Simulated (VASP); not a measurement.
# SnPt3 (Pm-3m) in VASP: notebook

The runs below take SnPt3 through single point, with PBEsol.

All numbers are computed with VASP 6.6.1; they aren't measurements. Logs are shortened: lines on timing, memory, paths and dates and some standing lists are left out, and cuts for length are marked.

## 1. The cell of the first run

It takes space group Pm-3m (No. 221, cubic). The conventional cell has a = 4.000 Å, b = 4.000 Å, c = 4.000 Å, α = 90.00°, β = 90.00°, γ = 90.00°. Within 3.7 Å of Sn (site symmetry m-3m) lie 12 Pt at 2.83 Å. Within 3.7 Å of Pt (site symmetry 4/mmm) lie 4 Sn at 2.83 Å and 8 Pt at 2.83 Å.

## 2. Single point, PBEsol

INCAR

```
PREC = Accurate
ENCUT = 520
EDIFF = 1E-6
ISMEAR = 0
SIGMA = 0.05
LREAL = F
LASPH = T
NELM = 80
ALGO = Normal
ISIF = 2
LWAVE = F
LCHARG = T
GGA = PS
LELF = T
LVHAR = T
NBANDS = 30
```

KPOINTS

```
Automatic mesh
0
Gamma
  8 8 8
```

POSCAR

```
SnPt3
1.0
    4.0000000000      0.0000000000      0.0000000000
    0.0000000000      4.0000000000      0.0000000000
    0.0000000000      0.0000000000      4.0000000000
Sn Pt
1 3
Direct
    0.0000000000      0.0000000000      0.0000000000
    0.0000000000      0.5000000000      0.5000000000
    0.5000000000      0.0000000000      0.5000000000
    0.5000000000      0.5000000000      0.0000000000
```

Potentials or basis: VASP PAW PBE potentials, release 64 (Sn_d, Pt).

On the command line:

```
> cat potpaw_PBE.64/Sn_d/POTCAR potpaw_PBE.64/Pt/POTCAR > POTCAR
> mpirun -np 1 vasp_std > vasp.out
```

OUTCAR:

```text
PREC = Accurate
   ENCUT = 520
   EDIFF = 1E-6
   ISMEAR = 0
   LREAL = F
   LASPH = T
   NELM = 80
   ISIF = 2
   GGA = PS

 ion  position               nearest neighbor table
   1  0.000  0.000  0.000-   2 2.83   3 2.83   4 2.83   2 2.83   3 2.83   2 2.83   4 2.83   2 2.83
                             3 2.83   4 2.83   3 2.83   4 2.83
   2  0.000  0.500  0.500-   1 2.83   3 2.83   4 2.83   1 2.83   4 2.83   1 2.83   3 2.83   1 2.83
                             3 2.83   4 2.83   4 2.83   3 2.83
   3  0.500  0.000  0.500-   1 2.83   2 2.83   4 2.83   1 2.83   4 2.83   2 2.83   4 2.83   4 2.83
                             1 2.83   2 2.83   1 2.83   2 2.83
   4  0.500  0.500  0.000-   1 2.83   2 2.83   3 2.83   2 2.83   3 2.83   1 2.83   3 2.83   3 2.83
                             1 2.83   2 2.83   2 2.83   1 2.83

  LATTYP: Found a simple cubic cell.
 ALAT       =     4.0000000000

  Lattice vectors:

 A1 = (   4.0000000000,   0.0000000000,   0.0000000000)
 A2 = (   0.0000000000,   4.0000000000,   0.0000000000)
 A3 = (   0.0000000000,   0.0000000000,   4.0000000000)

Analysis of symmetry for initial positions (statically):
=====================================================================
 Subroutine PRICEL returns:
 Original cell was already a primitive cell.

 Routine SETGRP: Setting up the symmetry group for a
 simple cubic supercell.

 Subroutine GETGRP returns: Found 48 space group operations
 (whereof 48 operations were pure point group operations)
 out of a pool of 48 trial point group operations.

The static configuration has the point symmetry O_h .

Analysis of symmetry for dynamics (positions and initial velocities):
=====================================================================
 Subroutine PRICEL returns:
 Original cell was already a primitive cell.

 Routine SETGRP: Setting up the symmetry group for a
 simple cubic supercell.

 Subroutine GETGRP returns: Found 48 space group operations
 (whereof 48 operations were pure point group operations)
 out of a pool of 48 trial point group operations.

The dynamic configuration has the point symmetry O_h .

 Subroutine INISYM returns: Found 48 space group operations
 (whereof 48 operations are pure point group operations),
 and found     1 'primitive' translations

----------------------------------------------------------------------------------------

                                     Primitive cell

  volume of cell :      64.0000

  direct lattice vectors                    reciprocal lattice vectors
     4.000000000  0.000000000  0.000000000     0.250000000  0.000000000  0.000000000
     0.000000000  4.000000000  0.000000000     0.000000000  0.250000000  0.000000000
     0.000000000  0.000000000  4.000000000     0.000000000  0.000000000  0.250000000

  length of vectors
     4.000000000  4.000000000  4.000000000     0.250000000  0.250000000  0.250000000

  position of ions in fractional coordinates (direct lattice)
     0.000000000  0.000000000  0.000000000
     0.000000000  0.500000000  0.500000000
     0.500000000  0.000000000  0.500000000
     0.500000000  0.500000000  0.000000000

  ion indices of the primitive-cell ions
   primitive index   ion index
                 1           1
                 2           2
                 3           3
                 4           4

----------------------------------------------------------------------------------------

 KPOINTS: Automatic mesh

Automatic generation of k-mesh.
 Grid dimensions read from file:
 generate k-points for:    8    8    8

 Generating k-lattice:

  Cartesian coordinates                     Fractional coordinates (reciprocal lattice)
     0.031250000  0.000000000  0.000000000     0.125000000  0.000000000  0.000000000
     0.000000000  0.031250000  0.000000000     0.000000000  0.125000000  0.000000000
     0.000000000  0.000000000  0.031250000     0.000000000  0.000000000  0.125000000

  Length of vectors
     0.031250000  0.031250000  0.031250000

  Shift w.r.t. Gamma in fractional coordinates (k-lattice)
     0.000000000  0.000000000  0.000000000

 Subroutine IBZKPT returns following result:
 ===========================================

 Found     35 irreducible k-points:

 Following reciprocal coordinates:
            Coordinates               Weight
  0.000000  0.000000  0.000000      1.000000
  0.125000  0.000000  0.000000      6.000000
  0.250000  0.000000  0.000000      6.000000
  0.375000  0.000000  0.000000      6.000000
  0.500000  0.000000  0.000000      3.000000
  0.125000  0.125000  0.000000     12.000000
[... 16 lines left out ...]
  0.375000  0.375000  0.125000     24.000000
  0.500000  0.375000  0.125000     24.000000
 [... further k-points ...]
   k-points           NKPTS =     35   k-points in BZ     NKDIM =     35   number of bands    NBANDS=     30
   number of dos      NEDOS =    301   number of ions     NIONS =      4
   total plane-waves  NPLWV =  27000
   dimension x,y,z NGX =    30 NGY =   30 NGZ =   30
   dimension x,y,z NGXF=    60 NGYF=   60 NGZF=   60
   ions per type =               1   3
   NGX,Y,Z   is equivalent  to a cutoff of  12.47, 12.47, 12.47 a.u.
   NGXF,Y,Z  is equivalent  to a cutoff of  24.94, 24.94, 24.94 a.u.
 SYSTEM =  unknown system
   PREC   = accura    normal or accurate (medium, high low for compatibility)
   ISTART =      0    job   : 0-new  1-cont  2-samecut
   ICHARG =      2    charge: 1-file 2-atom 10-const
   ISPIN  =      1    spin polarized calculation?
   LNONCOLLINEAR =      F non collinear calculations
   LSORBIT =      F    spin-orbit coupling
   LASPH  =      T    aspherical Exc in radial PAW
   ENCUT  =  520.0 eV  38.22 Ry    6.18 a.u.   7.44  7.44  7.44*2*pi/ulx,y,z
   NELM   =     80;   NELMIN=  2; NELMDL= -5     # of ELM steps
   EDIFF  = 0.1E-05   stopping-criterion for ELM
   LREAL  =      F    real-space projection
   EDIFFG = 0.1E-04   stopping-criterion for IOM
   NSW    =      0    number of steps for IOM
   IBRION =     -1    ionic relax: 0-MD 1-quasi-New 2-CG
   NFREE  =      0    steps in history (QN), initial steepest desc. (CG)
   ISIF   =      2    stress and relaxation
   ISYM   =      2    0-nonsym 1-usesym 2-fastsym
   POTIM  = 0.5000    time-step for ionic-motion
   TEBEG  =    0.0;   TEEND  =   0.0 temperature during run
   PSTRESS=    0.0 pullay stress
   NELECT =      44.0000    total number of electrons
   NUPDOWN=      -1.0000    fix difference up-down
   EMIN   =  10.00;   EMAX   =-10.00  energy-range for DOS
   EFERMI =   0.00;   METHOD = LEGACY
   ISMEAR =     0;   SIGMA  =   0.05  broadening in eV -4-tet -1-fermi 0-gaus
   EFERMI_NEDOS =   21; number of points for ismear=-14 and -15
   IALGO  =     38    algorithm
   IMIX   =      4    mixing-type and parameters
     AMIX     =   0.40;   BMIX     =  1.00
     AMIX_MAG =   1.60;   BMIX_MAG =  1.00
  volume/ion in A,a.u.               =      16.00       107.97
  Fermi-wavevector in a.u.,A,eV,Ry     =   1.444882  2.730431 28.404667  2.087684
  Thomas-Fermi vector in A             =   2.563127
   LORBIT       =      0    0 simple, 1 ext, 2 COOP (PROOUT), +10 PAW based schemes
   GGA     = PS    functional components
   LHFCALC =     F    Hartree Fock is set to
   AEXX    =    0.0000 exact exchange contribution
   IVDW    =     0    specifies the selected vdW correction
   LEPSILON=     F    determine dielectric tensor
   LRPA    =     F    only Hartree local field effects (RPA)
 non-spin polarized calculation
 Gauss-broadening in eV      SIGMA  =   0.05
  energy-cutoff  :      520.00
  volume of cell :       64.00
 maximum number of plane-waves:      1751
 NGX is ok and might be reduce to    30
   NGX = 15   NGY = 15   NGZ = 15

 number of electron      44.0000025 magnetization

 Free energy of the ion-electron system (eV)
  ---------------------------------------------------
  ext. energy  EPLUGINS =         0.00000000
  ---------------------------------------------------
  free energy    TOTEN  =       -26.72858292 eV

  energy without entropy =      -26.72739429  energy(sigma->0) =      -26.72798861

 E-fermi :  11.7995     XC(G=0): -13.2516

 val. band max:       11.7789011946   @ k =   0.5000   0.3750   0.3750
 cond. band min:      11.8646720457   @ k =   0.5000   0.3750   0.3750
 fundamental gap:      0.0857708512
 Fermi energy:        11.7994544584

 k-point     1 :       0.0000    0.0000    0.0000
  band No.  band energies     occupation
      1     -10.0748      2.00000
      2     -10.0748      2.00000
      3     -10.0587      2.00000
      4     -10.0587      2.00000
      5     -10.0587      2.00000
      6      -0.2687      2.00000
[... 22 lines left out ...]
     29      19.5437      0.00000
     30      19.5437      0.00000

 k-point     2 :       0.1250    0.0000    0.0000
  band No.  band energies     occupation
      1     -10.0725      2.00000
      2     -10.0683      2.00000
      3     -10.0582      2.00000
      4     -10.0565      2.00000
      5     -10.0565      2.00000
      6      -0.0926      2.00000
[... 22 lines left out ...]
     29      19.6481      0.00000
     30      20.4201      0.00000

 k-point     3 :       0.2500    0.0000    0.0000
  band No.  band energies     occupation
      1     -10.0668      2.00000
      2     -10.0572      2.00000
      3     -10.0524      2.00000
      4     -10.0512      2.00000
      5     -10.0512      2.00000
      6       0.4208      2.00000
[... 22 lines left out ...]
     29      19.2459      0.00000
     30      20.0795      0.00000

 k-point     4 :       0.3750    0.0000    0.0000
  band No.  band energies     occupation
      1     -10.0611      2.00000
      2     -10.0562      2.00000
      3     -10.0459      2.00000
      4     -10.0459      2.00000
      5     -10.0365      2.00000
      6       1.2006      2.00000
[... 616 lines left out ...]
     29      21.3631      0.00000
     30      21.5814      0.00000

 k-point    23 :       0.3750    0.3750    0.1250
  band No.  band energies     occupation
      1     -10.0657      2.00000
      2     -10.0498      2.00000
      3     -10.0493      2.00000
      4     -10.0399      2.00000
      5     -10.0138      2.00000
      6       2.2979      2.00000
[... 22 lines left out ...]
     29      21.0338      0.00000
     30      21.7999      0.00000

 k-point    24 :       0.5000    0.3750    0.1250
  band No.  band energies     occupation
      1     -10.0685      2.00000
      2     -10.0495      2.00000
      3     -10.0482      2.00000
      4     -10.0393      2.00000
      5     -10.0091      2.00000
      6       2.5566      2.00000
[... 22 lines left out ...]
     29      20.3604      0.00000
     30      21.8481      0.00000

 [... further k-points ...]

------------------------ aborting loop because EDIFF is reached ----------------------------------------

  FORCE on cell =-STRESS in cart. coord.  units (eV):
  Direction    XX          YY          ZZ          XY          YZ          ZX
  --------------------------------------------------------------------------------------
  -------------------------------------------------------------------------------------
  Total        0.4213194      0.4213194      0.4213194      0.0000000     -0.0000000      0.0000000
  in kB       10.5473184     10.5473184     10.5473184      0.0000000     -0.0000000      0.0000000
  external PRESSURE =      10.5473184 kB  Pullay stress =       0.0000000 kB

 VOLUME and BASIS-vectors are now :
 -----------------------------------------------------------------------------
  energy-cutoff  :      520.00
  volume of cell :       64.00
      direct lattice vectors                 reciprocal lattice vectors
     4.000000000  0.000000000  0.000000000     0.250000000  0.000000000  0.000000000
     0.000000000  4.000000000  0.000000000     0.000000000  0.250000000  0.000000000
     0.000000000  0.000000000  4.000000000     0.000000000  0.000000000  0.250000000

 POSITION                                       TOTAL-FORCE (eV/Angst)
 -----------------------------------------------------------------------------------
      0.00000      0.00000      0.00000         0.000000      0.000000      0.000000
      0.00000      2.00000      2.00000         0.000000      0.000000      0.000000
      2.00000      0.00000      2.00000         0.000000      0.000000      0.000000
      2.00000      2.00000      0.00000         0.000000      0.000000      0.000000
 -----------------------------------------------------------------------------------
    total drift:                                0.000000      0.000000     -0.000000

  FREE ENERGIE OF THE ION-ELECTRON SYSTEM (eV)
  ---------------------------------------------------
  free  energy   TOTEN  =       -26.7285829196 eV

  energy  without entropy=      -26.7273942925  energy(sigma->0) =      -26.72798861
```

Wall time 38 s (1 thread of Intel Xeon 6975P-C, shared host); peak memory 0.21 GiB.

What came out:

```
Free energy            : -26.7286 eV
Pressure               : 1.1 GPa
Band gap on the k mesh : zero (band 22 reaches 11.96 eV, above the bottom of band 23 at 11.50 eV)
```

Levels at points of the mesh, in eV from the Fermi level:
| k point | band 18 | band 19 | band 20 | band 21 | band 22 | band 23 | band 24 | band 25 | band 26 | band 27 |
| --- | --- | --- | --- | --- | --- | --- | --- | --- | --- | --- |
| (0.00, 0.00, 0.00) | -1.29 | -1.22 | -1.22 | -0.39 | 0.15 | 0.15 | 0.15 | 2.96 | 6.25 | 6.25 |
| (0.50, 0.00, 0.00) | -2.49 | -2.49 | -2.36 | -1.12 | 0.16 | 1.84 | 3.93 | 3.93 | 5.34 | 5.34 |
| (0.50, 0.50, 0.00) | -2.75 | -2.62 | -2.08 | -1.91 | -1.56 | 0.93 | 0.93 | 5.11 | 6.74 | 7.60 |
| (0.50, 0.50, 0.50) | -2.62 | -2.09 | -2.09 | -0.80 | -0.30 | -0.30 | -0.30 | 0.94 | 3.64 | 3.64 |

Caveat: the PAW data sets were made with another functional, which shifts forces and pressure a little; spin-orbit coupling is left out, which moves the levels of the heavy elements.

[end of part 1 of 2]
